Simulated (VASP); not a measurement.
**FeP: what a Hubbard U does to the moments**

How do the moments of FeP change with U? The starting structure is a measured crystal structure from the Crystallography Open Database. The reference starts from antiferromagnetic moments, in one pattern that fits into this cell.

Main program and level: VASP 6.6.1; Kohn-Sham DFT with plane waves and PAW; PBEsol, PBEsol+U (Fe d 2 eV), PBEsol+U (Fe d 4 eV) and PBEsol+U (Fe d 6 eV).

### 1. The structure

Symmetry: Pnma, No. 62, orthorhombic system. The conventional cell has a = 5.187 Å, b = 3.093 Å, c = 5.793 Å, α = 90.00°, β = 90.00°, γ = 90.00°. Nearest to Fe lie 6 P at 2.26 to 2.35 Å. P has 6 Fe at 2.26 to 2.35 Å nearest. Farther neighbours are not listed.

Coordinates:

```xyz
8
Lattice="5.1870 0.0000 0.0000 0.0000 3.0930 0.0000 0.0000 0.0000 5.7930" Properties=species:S:1:pos:R:3 pbc="T T T"
Fe    2.5676    2.3197    1.7379
Fe    2.6194    0.7732    4.0551
Fe    0.0259    0.7732    4.6344
Fe    5.1611    2.3197    1.1586
P     1.6080    2.3197    5.3875
P     3.5790    0.7732    0.4055
P     0.9855    0.7732    2.4910
P     4.2015    2.3197    3.3020
```

### 2. Run with PBEsol

PBEsol restores the gradient expansion of exchange and is tuned for the cells of solids.

INCAR reads:

```
SYSTEM = FeP
PREC = Accurate
ENCUT = 400
EDIFF = 1E-06
NELM = 150
ISMEAR = 1
SIGMA = 0.15
LREAL = .FALSE.
ALGO = Normal
GGA = PS
NBANDS = 38
ISPIN = 2
MAGMOM = 3 -3 3 -3 0 0 0 0
LMAXMIX = 4
LORBIT = 11
LWAVE = .FALSE.
LCHARG = .FALSE.
KPAR = 4
```

POSCAR reads:

```
FeP
1.0
    5.1870000000      0.0000000000      0.0000000000
    0.0000000000      3.0930000000      0.0000000000
    0.0000000000      0.0000000000      5.7930000000
Fe P
4 4
Direct
    0.4950000000      0.7500000000      0.3000000000
    0.5050000000      0.2500000000      0.7000000000
    0.0050000000      0.2500000000      0.8000000000
    0.9950000000      0.7500000000      0.2000000000
    0.3100000000      0.7500000000      0.9300000000
    0.6900000000      0.2500000000      0.0700000000
    0.1900000000      0.2500000000      0.4300000000
    0.8100000000      0.7500000000      0.5700000000
```

KPOINTS reads:

```
Automatic mesh
0
Gamma
6 10 6
0 0 0
```

PAW data sets: Fe and P (PBE family, release 64).

Run with:

```sh
> mpirun -np 4 vasp_std
```

Log:

```text
[banner, memory and clock lines left out]
running    4 mpi-ranks, on    1 nodes
 distrk:  each k-point on    1 cores,    4 groups
 distr:  one band on    1 cores,    1 groups

 POSCAR found type information on POSCAR FeP
 POSCAR found :  2 types and       8 ions
|                                                                             |
|               ----> ADVICE to this user running VASP <----                  |
|                                                                             |
|     You enforced a specific xc type in the INCAR file but a different       |
|     [... a line on the potential file left out ...]
|     I HOPE YOU KNOW WHAT YOU ARE DOING!                                     |
|                                                                             |

 LDA part: xc-table for (Slater+PW92), standard interpolation
 POSCAR, INCAR and KPOINTS ok, starting setup
 FFT: planning ... GRIDC
 FFT: planning ... GRID_SOFT
 FFT: planning ... GRID
 WAVECAR not read
 entering main loop
       N       E                     dE             d eps       ncg     rms          rms(c)
DAV:   1     0.366970651072E+03    0.36697E+03   -0.18105E+04 14592   0.125E+03
DAV:   2    -0.330913494773E+02   -0.40006E+03   -0.38022E+03 14592   0.334E+02
DAV:   3    -0.688302674949E+02   -0.35739E+02   -0.33698E+02 17446   0.113E+02
DAV:   4    -0.708173521133E+02   -0.19871E+01   -0.19646E+01 19970   0.266E+01
DAV:   5    -0.708796133573E+02   -0.62261E-01   -0.62223E-01 20396   0.452E+00    0.355E+01
DAV:   6    -0.769411165416E+02   -0.60615E+01   -0.11612E+02 21490   0.133E+02    0.337E+01
DAV:   7    -0.643268820038E+02    0.12614E+02   -0.52067E+01 17456   0.107E+02    0.102E+01
DAV:   8    -0.647783268639E+02   -0.45144E+00   -0.74892E+00 18412   0.130E+01    0.469E+00
DAV:   9    -0.645936221301E+02    0.18470E+00   -0.61829E-01 22054   0.878E+00    0.178E+00
DAV:  10    -0.645927237489E+02    0.89838E-03   -0.51059E-02 16960   0.153E+00    0.884E-01
DAV:  11    -0.645872556261E+02    0.54681E-02   -0.64530E-03 23146   0.722E-01    0.203E-01
DAV:  12    -0.645872230513E+02    0.32575E-04   -0.78240E-04 20428   0.213E-01    0.117E-01
DAV:  13    -0.645872145340E+02    0.85173E-05   -0.49122E-05 20956   0.767E-02    0.731E-02
DAV:  14    -0.645872041672E+02    0.10367E-04   -0.33290E-05 22812   0.494E-02    0.316E-02
DAV:  15    -0.645872045953E+02   -0.42808E-06   -0.10946E-05 20002   0.291E-02    0.145E-02
DAV:  16    -0.645872051187E+02   -0.52339E-06   -0.22197E-06 11060   0.132E-02
   1 F= -.64587205E+02 E0= -.64590292E+02  d E =0.926054E-02  mag=    -0.0000
```

The job ended after 3.9 min (4 MPI ranks of AMD EPYC 7R43, shared host; peak memory 1.5 GiB).

The logs omit lines about the potential files and the build; timing stands in the text.

OUTCAR, selected parts (step 2):

```text
ion  position               nearest neighbor table
   1  0.495  0.750  0.300-   8 2.26   6 2.28   6 2.28   7 2.34   7 2.34   5 2.35   4 2.66   4 2.66
                             2 2.79   2 2.79
   2  0.505  0.250  0.700-   7 2.26   5 2.28   5 2.28   8 2.34   8 2.34   6 2.35   3 2.66   3 2.66
                             1 2.79   1 2.79
   3  0.005  0.250  0.800-   6 2.26   8 2.28   8 2.28   5 2.34   5 2.34   7 2.35   2 2.66   2 2.66
                             4 2.79   4 2.79
   4  0.995  0.750  0.200-   5 2.26   7 2.28   7 2.28   6 2.34   6 2.34   8 2.35   1 2.66   1 2.66
                             3 2.79   3 2.79
   5  0.310  0.750  0.930-   4 2.26   2 2.28   2 2.28   3 2.34   3 2.34   1 2.35   6 2.63   6 2.63

  LATTYP: Found a simple orthorhombic cell.
 ALAT       =     3.0930000000
 B/A-ratio  =     1.6770126091
 C/A-ratio  =     1.8729388943

 Subroutine GETGRP returns: Found  8 space group operations
 (whereof  2 operations were pure point group operations)

The static configuration has the point symmetry S_2 .
 The point group associated with its full space group is D_2h.

 Found     96 irreducible k-points:

   k-points           NKPTS =     96   k-points in BZ     NKDIM =     96   number of bands    NBANDS=     38

   dimension x,y,z NGX =    36 NGY =   20 NGZ =   40
   dimension x,y,z NGXF=    72 NGYF=   40 NGZF=   80

   ENCUT  =  400.0 eV  29.40 Ry    5.42 a.u.   8.46  5.04  9.45*2*pi/ulx,y,z

   NELECT =      52.0000    total number of electrons

 k-points in reciprocal lattice and weights: Automatic mesh
   0.00000000  0.00000000  0.00000000       0.003
   0.16666667  0.00000000  0.00000000       0.006
   0.33333333  0.00000000  0.00000000       0.006
   0.50000000  0.00000000  0.00000000       0.003
   0.00000000  0.10000000  0.00000000       0.006
   0.16666667  0.10000000  0.00000000       0.011
   0.33333333  0.10000000  0.00000000       0.011
   0.50000000  0.10000000  0.00000000       0.006
   0.00000000  0.20000000  0.00000000       0.006
[...]
0.33333333  0.50000000  0.50000000       0.006
   0.50000000  0.50000000  0.50000000       0.003

 average (electrostatic) potential at core
       1 -39.9611       2 -39.9611       3 -39.9611       4 -39.9611       5 -80.1179
       6 -80.1179       7 -80.1179       8 -80.1179

 E-fermi :   8.9854

 spin component 1
 k-point     1 :       0.0000    0.0000    0.0000
  band No.  band energies     occupation
    ...
     23       8.0943      1.00000
     24       8.4249      1.00000
     25       8.4645      1.00001
     26       8.8397      1.02192
     27       8.8757      0.97052
     28       9.5338     -0.00000
     29      10.6446     -0.00000
     30      10.7378     -0.00000
     31      11.9482     -0.00000
     32      12.0762      0.00000
    ...

 k-point     2 :       0.1667    0.0000    0.0000
  band No.  band energies     occupation
    ...
     22       8.1401      1.00000
     23       8.2696      1.00000
     24       8.4995      1.00002
     25       8.6335      1.00224
     26       8.8760      0.96984
     27       9.0185      0.31826
     28       9.5586     -0.00000
     29      10.8242     -0.00000
     30      10.8992     -0.00000
     31      11.5077     -0.00000
    ...

 k-point     3 :       0.3333    0.0000    0.0000
  band No.  band energies     occupation
    ...
     22       8.1226      1.00000
     23       8.3717      1.00000
     24       8.5434      1.00013
     25       8.6694      1.00557
     26       8.8013      1.03546
     27       9.6473     -0.00000
     28       9.8134     -0.00000
     29      10.5680     -0.00000
     30      11.1506     -0.00000
     31      11.6527     -0.00000
    ...

 k-point     4 :       0.5000    0.0000    0.0000
  band No.  band energies     occupation
    ...
     22       8.0036      1.00000
     23       8.5642      1.00026
     24       8.5670      1.00029
     25       8.6477      1.00327
     26       8.6579      1.00423
     27       9.8051     -0.00000
     28      10.0462     -0.00000
     29      10.7588     -0.00000
     30      10.8068     -0.00000
     31      11.5187     -0.00000
    ...

 k-point     5 :       0.0000    0.1000    0.0000
  band No.  band energies     occupation
    ...
     23       8.3884      1.00000
     24       8.4430      1.00000
     25       8.5557      1.00019
     26       8.7614      1.02793
     27       8.8783      0.96483
     28       9.5810     -0.00000
     29      10.6114     -0.00000
     30      10.8758     -0.00000
     31      11.3927     -0.00000
     32      11.6117     -0.00000
    ...

 k-point     6 :       0.1667    0.1000    0.0000
  band No.  band energies     occupation
    ...
     23       8.3147      1.00000
     24       8.5395      1.00011
     25       8.6594      1.00438
     26       8.8663      0.98851
     27       8.9458      0.71525
     28       9.6102     -0.00000
     29      10.8349     -0.00000
     30      10.9975     -0.00000
     31      11.3442     -0.00000
     32      11.5575     -0.00000
    ...

  Total       -7.2339160     -6.8347526     -7.3967228     -0.0000000      0.0000000      0.0000000
  in kB     -124.7051375   -117.8239786   -127.5117575     -0.0000000      0.0000000      0.0000000
  external PRESSURE =    -123.3469578 kB  Pullay stress =       0.0000000 kB

  energy-cutoff  :      400.00
  volume of cell :       92.94
      direct lattice vectors                 reciprocal lattice vectors
     5.187000000  0.000000000  0.000000000     0.192789666  0.000000000  0.000000000
     0.000000000  3.093000000  0.000000000     0.000000000  0.323310702  0.000000000
     0.000000000  0.000000000  5.793000000     0.000000000  0.000000000  0.172622130

 POSITION                                       TOTAL-FORCE (eV/Angst)
 -----------------------------------------------------------------------------------
      2.56756      2.31975      1.73790         0.177852      0.000000     -0.214389
      2.61944      0.77325      4.05510        -0.177852     -0.000000      0.214389
      0.02594      0.77325      4.63440        -0.177852     -0.000000     -0.214389
      5.16106      2.31975      1.15860         0.177852      0.000000      0.214389
      1.60797      2.31975      5.38749        -0.161948      0.000000      0.146832
      3.57903      0.77325      0.40551         0.161948     -0.000000     -0.146832
      0.98553      0.77325      2.49099         0.161948      0.000000      0.146832
      4.20147      2.31975      3.30201        -0.161948      0.000000     -0.146832
 -----------------------------------------------------------------------------------
    total drift:                                0.000000     -0.000000     -0.000000

  FREE ENERGIE OF THE ION-ELECTRON SYSTEM (eV)
  ---------------------------------------------------
  free  energy   TOTEN  =       -64.5872051187 eV

  energy  without entropy=      -64.5964656550  energy(sigma->0) =      -64.59029196

 total charge
# of ion       s       p       d       tot
------------------------------------------
    1        0.430   0.633   6.559   7.622
    2        0.430   0.633   6.559   7.622
    3        0.430   0.633   6.559   7.622
    4        0.430   0.633   6.559   7.622
    5        1.013   1.412   0.000   2.425
    6        1.013   1.412   0.000   2.425
    7        1.013   1.412   0.000   2.425
    8        1.013   1.412   0.000   2.425
--------------------------------------------------
tot          5.770   8.181  26.236  40.186

 magnetization (x)
# of ion       s       p       d       tot
------------------------------------------
    1        0.009   0.008   0.692   0.709
    2       -0.009  -0.008  -0.692  -0.709
    3        0.009   0.008   0.692   0.709
    4       -0.009  -0.008  -0.692  -0.709
    5        0.002  -0.001   0.000   0.001
    6       -0.002   0.001   0.000  -0.001
    7        0.002  -0.001   0.000   0.001
    8       -0.002   0.001   0.000  -0.001
--------------------------------------------------
tot          0.000   0.000   0.000   0.000

[... 1 further part left out ...]
```

The PAW data sets were made with PBE, which is usual practice but a small mismatch for other functionals. At this level the cell is under a tension of 12.3 GPa, so at these settings it is away from equilibrium.

PBEsol: the moments inside the Fe spheres have a mean size of 0.71 μB, and the cell carries 0.00 μB, with no gap.

### 3. Run with PBEsol+U (Fe d 2 eV)

The U is chosen by hand, not computed for this crystal, and pushes the named shell towards whole occupations. Against step 2 the input has LDAU = .TRUE., LDAUTYPE = 2, LDAUL = 2 -1, LDAUU = 2 0, LDAUJ = 0 0, LDAUPRINT = 1 and LASPH = .TRUE..

Changes to INCAR since step 2:

```diff
@@ -13,2 +13,9 @@
 MAGMOM = 3 -3 3 -3 0 0 0 0
+LDAU = .TRUE.
+LDAUTYPE = 2
+LDAUL = 2 -1
+LDAUU = 2 0
+LDAUJ = 0 0
+LDAUPRINT = 1
+LASPH = .TRUE.
 LMAXMIX = 4
```

POSCAR is that of step 2.

KPOINTS is that of step 2.

Run with:

```sh
> mpirun -np 4 vasp_std
```

Log:

```text
[banner, memory and clock lines left out]
running    4 mpi-ranks, on    1 nodes
[...]
[... a notice as in an earlier step ...]

 LDA part: xc-table for (Slater+PW92), standard interpolation
 POSCAR, INCAR and KPOINTS ok, starting setup
[...]
entering main loop
       N       E                     dE             d eps       ncg     rms          rms(c)
DAV:   1     0.374069625249E+03    0.37407E+03   -0.18173E+04 14592   0.125E+03
DAV:   2    -0.238505991660E+02   -0.39792E+03   -0.37889E+03 14592   0.333E+02
DAV:   3    -0.602567942464E+02   -0.36406E+02   -0.34439E+02 17046   0.117E+02
DAV:   4    -0.622714330195E+02   -0.20146E+01   -0.19888E+01 19738   0.268E+01
[...]
DAV:  14    -0.565191472554E+02   -0.75175E-04   -0.16474E-04 26146   0.120E-01    0.242E-02
DAV:  15    -0.565191563859E+02   -0.91305E-05   -0.36052E-05 19200   0.486E-02    0.103E-02
DAV:  16    -0.565191571925E+02   -0.80658E-06   -0.35064E-06 14818   0.225E-02
   1 F= -.56519157E+02 E0= -.56519900E+02  d E =0.222809E-02  mag=    -0.0000
```

Wall time 3.2 min (4 MPI ranks); peak memory 1.5 GiB.

From OUTCAR (step 3):

```text
  Total       -4.6246392     -5.5934136     -6.0437608      0.0000000      0.0000000      0.0000000
  in kB      -79.7239382    -96.4245938   -104.1881083      0.0000000      0.0000000      0.0000000
  external PRESSURE =     -93.4455468 kB  Pullay stress =       0.0000000 kB

 POSITION                                       TOTAL-FORCE (eV/Angst)
 -----------------------------------------------------------------------------------
      2.56756      2.31975      1.73790         0.138783     -0.000000     -0.117566
      2.61944      0.77325      4.05510        -0.138783      0.000000      0.117566
      0.02594      0.77325      4.63440        -0.138783      0.000000     -0.117566
      5.16106      2.31975      1.15860         0.138783      0.000000      0.117566
      1.60797      2.31975      5.38749        -0.199230     -0.000000      0.109917
      3.57903      0.77325      0.40551         0.199230     -0.000000     -0.109917
      0.98553      0.77325      2.49099         0.199230     -0.000000      0.109917
      4.20147      2.31975      3.30201        -0.199230     -0.000000     -0.109917
 -----------------------------------------------------------------------------------
    total drift:                                0.000000     -0.000000     -0.000000

  FREE ENERGIE OF THE ION-ELECTRON SYSTEM (eV)
  ---------------------------------------------------
  free  energy   TOTEN  =       -56.5191571925 eV

  energy  without entropy=      -56.5213852795  energy(sigma->0) =      -56.51989989

 magnetization (x)
# of ion       s       p       d       tot
------------------------------------------
    1        0.015   0.018   1.324   1.358
    2       -0.015  -0.018  -1.324  -1.358
    3        0.015   0.018   1.324   1.358
    4       -0.015  -0.018  -1.324  -1.358
    5        0.004  -0.001   0.000   0.004
    6       -0.004   0.001   0.000  -0.004
    7        0.004  -0.001   0.000   0.004
    8       -0.004   0.001   0.000  -0.004
--------------------------------------------------
tot          0.000   0.000   0.000   0.000

[... 2 parts as in an earlier step ...]

[... 1 further part left out ...]
[key lines of the parts left out:]
E-fermi :   8.9470
```

PBEsol+U (Fe d 2 eV): the moments inside the Fe spheres have a mean size of 1.36 μB, and the cell carries 0.00 μB, with no gap.

### 4. Run with PBEsol+U (Fe d 4 eV)

Against step 2 the input has LDAU = .TRUE., LDAUTYPE = 2, LDAUL = 2 -1, LDAUU = 4 0, LDAUJ = 0 0, LDAUPRINT = 1 and LASPH = .TRUE..

Changes to INCAR since step 3:

```diff
@@ -16,3 +16,3 @@
 LDAUL = 2 -1
-LDAUU = 2 0
+LDAUU = 4 0
 LDAUJ = 0 0
```

POSCAR is that of step 3.

KPOINTS is that of step 3.

Run with:

```sh
> mpirun -np 4 vasp_std
```

Log:

```text
[... set-up lines as in an earlier step ...]
 entering main loop
       N       E                     dE             d eps       ncg     rms          rms(c)
DAV:   1     0.380363052262E+03    0.38036E+03   -0.18246E+04 14592   0.125E+03
DAV:   2    -0.151236462902E+02   -0.39549E+03   -0.37729E+03 14592   0.331E+02
DAV:   3    -0.526548589735E+02   -0.37531E+02   -0.35589E+02 16952   0.121E+02
DAV:   4    -0.546963170774E+02   -0.20415E+01   -0.20130E+01 19476   0.270E+01
[...]
DAV:  17    -0.495040374990E+02   -0.11446E-04   -0.29344E-05 19748   0.391E-02    0.868E-03
DAV:  18    -0.495040390320E+02   -0.15330E-05   -0.55453E-06 15552   0.263E-02    0.496E-03
DAV:  19    -0.495040394859E+02   -0.45385E-06   -0.93945E-07  9490   0.770E-03
   1 F= -.49504039E+02 E0= -.49504306E+02  d E =0.798526E-03  mag=     0.0000
```

Wall time 4 min (4 MPI ranks); peak memory 1.5 GiB.

[end of part 1 of 2]

[Lines on the potential files, build, host, timing and source positions are cut from VASP's logs without a mark.]

[Logs are printed without paths, hosts, clocks, repeated set-up lines and the standing remarks that a program may print on its own settings, such as how far it seeks lower states.]

[Hosts, paths, dates, database ids (printed as entryN), source tags and the programs' standing remarks are cut or masked in the printed files.]
